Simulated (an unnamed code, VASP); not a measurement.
**Cross-check of ZrSn2 (Fddd) between VASP and the unnamed code**

Aim: how closely do two programs agree when they are given the same cell, functional and k mesh? The cell is taken from a series of runs on this material, whose earlier steps may have relaxed, scaled, displaced or heated it; both programs get it as it stands.

Method: plane waves, with VASP 6.6.1 beside it; PBEsol, in the unnamed code.

**1. Set-up**

It takes space group Fddd (No. 70, orthorhombic). Conventional cell: a = 5.705 Å, b = 9.662 Å, c = 9.942 Å, α = 90.00°, β = 90.00°, γ = 90.00°. Nearest to Zr lie 10 Sn at 2.97 to 3.29 Å. Nearest to Sn lie 5 Zr at 2.97 to 3.29 Å and 5 Sn at 2.99 to 3.27 Å. Farther neighbours are not listed.

**2. The unnamed code: relaxation of cell and atoms, PBEsol**

The unnamed code runs on its default PAW (the set named soft_2) files.

The relaxed volume is the usual yardstick between codes: in a stiff, nearly cubic crystal its relative difference is about their pressure difference at one cell divided by the bulk modulus.

File input.yaml:

```yaml
crystal:
  lattice:
    - [0.0, 4.8309062, 4.9711096]
    - [2.8524473, 0.0, 4.9711096]
    - [2.8524473, 4.8309062, 0.0]
  atoms:
    - { symbol: Zr, position: [0.5, 0.5, 0.5] }
    - { symbol: Zr, position: [0.75, 0.75, 0.75] }
    - { symbol: Sn, position: [0.08075491, 0.41924509, 0.08075491] }
    - { symbol: Sn, position: [0.83075491, 0.16924509, 0.83075491] }
    - { symbol: Sn, position: [0.41924509, 0.08075491, 0.41924509] }
    - { symbol: Sn, position: [0.16924509, 0.83075491, 0.16924509] }
basis:
  ecutwfc: 420
  xc_grid: 2
hamiltonian:
  xc: pbesol
kpoints:
  mp_grid: { grid: [9, 9, 9] }
scf:
  occupations: { method: fermi_dirac, width: 0.05 }
  max_iter: 150
output:
  forces: true
  stress: true
relax:
  f_tol: 0.01
  max_steps: 60
  cell: {}
checkpoint:
  write: "../pbesol.run"
  compress: false
  write_wavefunctions: false
  write_every: 100000
```

The run is started by

```console
$ dft run input.yaml --threads 1 --pin off --max-ram 2355MiB --backend cpu --events-out ev --progress --plain --runs-dir out
```

Numbers of over 12 decimals in the logs are rounded to 6 here.

The program printed:

```text
Engine: dft, aarch64-unknown-linux-gnu
Pseudopotentials: kind: paw
Pseudopotential: Zr, paw, valence charge 12, recommended cutoff 420 eV (normal), Zr.paw
Pseudopotential: Sn, paw, valence charge 14, recommended cutoff 420 eV (normal), Sn.paw
Functional definition: PBEsol
  exchange = pbesol_x
  correlation = pbesol_c
Crystal: 6 atoms, lattice volume = 137.003 Å³
Basis set: ecut = 420 eV, 2685 PW (Γ), exchange–correlation on 96×80×80 points (8 copies of the dense FFT grid, shifted against one another)
Bands: 48, of which v1, the nominal top of the filled ones, is band 40 counted from 1 (39 counted from 0)
Symmetry: 8 space group operations
Space group: Fddd (ITA 70), of the structure as read, at distance tolerance 5.2e-5 Å
k-points: 125 of 729
Non-local potential: Zr, projectors of the file, l = 0: 3, l = 1: 2, l = 2: 2, l = 3: 2
Non-local potential: Sn, projectors of the file, l = 0: 2, l = 1: 2, l = 2: 2, l = 3: 2
PAW form: soft (Blöchl's): semilocal exchange-correlation on the pseudo side does not see the compensation charge
PAW frozen core: Zr, regenerated for the run's functional, and the local potential with it (the file was generated under x = pbe(κ = 0.804, μ = 0.219515), c = pbe(β = 0.066725))
PAW frozen core: Sn, regenerated for the run's functional, and the local potential with it (the file was generated under x = pbe(κ = 0.804, μ = 0.219515), c = pbe(β = 0.066725))
PAW one-centre angular grid: Zr, 590 points (default); XC on 64 Gauss nodes
PAW one-centre angular grid: Sn, 590 points (default); XC on 64 Gauss nodes
Initial density: superposition of atomic densities (neutral atoms: chi_scale 0, normalization atom), corrected by the library's trained network
Initial wavefunctions: pseudopotential atomic-orbital guess
Functional: x = pbesol(κ = 0.804, μ = 0.123457), c = pbesol(β = 0.046)
SCF iter   1: F=—  HF=-32059.471156 eV  |F-HF|=—  |Δ(HF+E_count)|=         —  Δρ=3.56e-3  dr2=1.13e-2  ethr=1.77e-3  ⟨swp⟩=6.7  Hψ=22914  notcnv=0  defer=19
preconditioner: auto → Kerker (q_TF=auto, 2.494 Å⁻¹)  [metal: Δε(μ)=0.016 eV  Ē_g=18.665 eV  σ=0.050 eV  W_gap=0.08  n_scr=34 (ndim 8)  ℏωp=27.7 eV  f_vac=0.000  D(μ)=2.26/eV (n_scr^D=12)]
SCF iter   2: F=—  HF=-32059.467920 eV  |F-HF|=—  |Δ(HF+E_count)|=   3.24e-3  Δρ=1.82e-3  dr2=3.32e-3  ethr=1.41e-5  ⟨swp⟩=2.2  Hψ=10954  notcnv=0  defer=63
SCF iter   3: F=—  HF=-32059.467254 eV  |F-HF|=—  |Δ(HF+E_count)|=   6.66e-4  Δρ=4.72e-4  dr2=3.33e-4  ethr=4.15e-6  ⟨swp⟩=2.8  Hψ=11458  notcnv=0  defer=63
SCF iter   4: F=—  HF=-32059.467194 eV  |F-HF|=—  |Δ(HF+E_count)|=   5.96e-5  Δρ=7.03e-5  dr2=9.10e-6  ethr=4.16e-7  ⟨swp⟩=2.0  Hψ=7040  notcnv=0  defer=63
SCF iter   5: F=—  HF=-32059.467208 eV  |F-HF|=—  |Δ(HF+E_count)|=   1.38e-5  Δρ=1.78e-5  dr2=3.17e-7  ethr=1.14e-8  ⟨swp⟩=2.6  Hψ=10737  notcnv=0  defer=63
SCF iter   6: F=-32059.467208 eV  HF=-32059.467208 eV  |F-HF|=6.34e-9  |Δ(HF+E_count)|=   2.15e-9  Δρ=3.17e-6  dr2=1.27e-8  ethr=1.25e-10  ⟨swp⟩=4.9  Hψ=18842  notcnv=0
SCF 1 converged in 6 iterations: F = -32059.467208 eV  dr2 = 1.27e-8
  greatest PAW one-centre occupation: 0.996 electrons in one spin orbital (limit 2), on the Zr atom at site 1 (counted from 0), in its partial waves of l = 0
relax step   1: F+E_penalty+E_count = -32059.46720771 eV  Δ(F+E_penalty+E_count) = +0.000e0 eV  max|allowed force component| = 3.740e-2 eV/Å  Δτ_max = 0.0000 Å  P = -2.646 GPa  Ω = 137.003 Å³  (6 SCF iters, dr2 threshold 1.00e-7 eV, accepted)
[...]
relax step   2: F+E_penalty+E_count = -32059.43415248 eV  Δ(F+E_penalty+E_count) = +3.306e-2 eV  max|allowed force component| = 9.205e-2 eV/Å  Δτ_max = 0.0080 Å  P = +4.410 GPa  Ω = 127.619 Å³  energy of the carried Pulay correction = +2.292e-3 eV  (6 SCF iters, dr2 threshold 6.00e-7 eV, rejected (line search))
[...]
relax step   3: F+E_penalty+E_count = -32059.50437847 eV  Δ(F+E_penalty+E_count) = -3.717e-2 eV  max|allowed force component| = 8.242e-3 eV/Å  Δτ_max = 0.0021 Å  P = -0.215 GPa  Ω = 133.274 Å³  energy of the carried Pulay correction = +8.916e-4 eV  (9 SCF iters, accepted)
[...]
relax step   4: F+E_penalty+E_count = -32059.50474846 eV  Δ(F+E_penalty+E_count) = -3.700e-4 eV  max|allowed force component| = 7.007e-3 eV/Å  Δτ_max = 0.0036 Å  P = -0.096 GPa  Ω = 133.051 Å³  energy of the carried Pulay correction = +9.456e-4 eV  (4 SCF iters, dr2 threshold 2.45e-7 eV, accepted)
[...]
relax step   5: F+E_penalty+E_count = -32059.50482959 eV  Δ(F+E_penalty+E_count) = -8.112e-5 eV  max|allowed force component| = 2.759e-4 eV/Å  Δτ_max = 0.0012 Å  P = -0.002 GPa  Ω = 132.935 Å³  energy of the carried Pulay correction = +9.739e-4 eV  (4 SCF iters, dr2 threshold 3.43e-8 eV, accepted)
[...]
relax step   6: F+E_penalty+E_count = -32059.50387109 eV  Δ(F+E_penalty+E_count) = +9.585e-4 eV  max|allowed force component| = 2.751e-4 eV/Å  Δτ_max = 0.0000 Å  P = -0.003 GPa  Ω = 132.935 Å³  stress off target by 1.75e-2 GPa  SCF on the basis re-selected at this cell (its energy is not comparable with the rows above)  (5 SCF iters)
basis re-selected at this cell: Δ(F+E_penalty+E_count) = +9.585e-4 eV, ΔP = -0.000 GPa vs the last step (what re-selecting the basis moved, of the pressure what is left beyond the Pulay correction that the steps carried, after the strain that the cell walked since its last selection, with what the two solves' SCF thresholds leave and, on support functions, any second-order correction that the steps lacked; it is no m [...]
SCF converged after 5 iterations
Free energy (F): -32059.503871 eV
Harris-Foulkes:  -32059.503871 eV  (|F-HF|=7.28e-12)
Internal energy: -32059.485012 eV  (E = F + TS)
E sigma→0 (E₀):  -32059.494442 eV
Entropy (-TS):   -0.018859 eV (-3.143 meV/atom)
Fermi energy:    13.959210 eV
--- Per-component energies (eV) ---
  E_band       = -338.771668
  E_kinetic    = 1423.267584
  E_local      = -3997.276407  (includes V_loc(G=0)·N_el)
  E_nonlocal   = 43.061698
  E_hartree    = 2279.321013
  E_xc         = -1841.435987
  E_vxc        = -773.791824  (∫ρ·V_xc dr)
  E_paw        = -22067.389243  (= ΣΔE_a)
  E_vpaw       = -1592.674836  (= ΣTr[D̂ρ^β])
  E_aug_tail   = 0.000043  (compensation charges beyond the density's cutoff)
  E_ewald      = -7900.504512
  E_core_change = 1.470800  (= ΣΔE_core)
  E_smearing   = -0.018859  (= −TS)
  E_closure    = -0.000000  (closes the sum)
  Σ components = -32059.503871   (vs F -32059.503871, Δ=0.00e0)
--- Forces (eV/Å), atoms counted from 1 ---
  atom   1  Zr     0.00000000     0.00000000     0.00000000
  atom   2  Zr    -0.00000000     0.00000000     0.00000000
  atom   3  Sn     0.00000000     0.00027513     0.00000000
  atom   4  Sn     0.00000000     0.00027513     0.00000000
  atom   5  Sn     0.00000000    -0.00027513     0.00000000
  atom   6  Sn     0.00000000    -0.00027513     0.00000000
  max |Σ_I F_I| component: 0.00e0 eV/Å
--- Stress (GPa, compression-positive) ---
        0.015338       0.000000       0.000000
        0.000000      -0.017518       0.000000
        0.000000       0.000000      -0.005714
  P = ⅓ Tr σ = -0.0026 GPa (-0.026 kbar)
--- Relaxed structure (5 steps of the walk, 4 accepted, 1 SCFs on fresh bases) ---
  F+E_penalty+E_count = -32059.50387109 eV   max|allowed force component| = 2.751e-4 eV/Å   (the final SCF, on the basis selected at the relaxed cell)
  cell:  # Å, volume = 132.9348 Å³
    - [0.0, 4.767422, 4.953975]
    - [2.814305, 0.0, 4.953975]
    - [2.814305, 4.767422, 0.0]
  atoms:
    - { symbol: Zr, position: [0.500000, 0.500000, 0.500000] }
    - { symbol: Zr, position: [0.750000, 0.750000, 0.75] }
    - { symbol: Sn, position: [0.080793, 0.419207, 0.080793] }
    - { symbol: Sn, position: [0.830793, 0.169207, 0.830793] }
    - { symbol: Sn, position: [0.419207, 0.080793, 0.419207] }
    - { symbol: Sn, position: [0.169207, 0.830793, 0.169207] }
```

It took 3 min on 1 thread of Arm Neoverse V2, shared host; peak memory 0.82 GiB.

(Continued in part 2 of 2.)

[Lines on the potential files, build, host, timing and source positions are cut from VASP's logs without a mark.]

[Logs are printed without paths, hosts, clocks, repeated set-up lines and the standing remarks that a program may print on its own settings, such as how far it seeks lower states.]

[Hosts, paths, dates, database ids (printed as entryN), source tags and the programs' standing remarks are cut or masked in the printed files.]

[VASP runs that did not converge can be left out without a line of their own.]
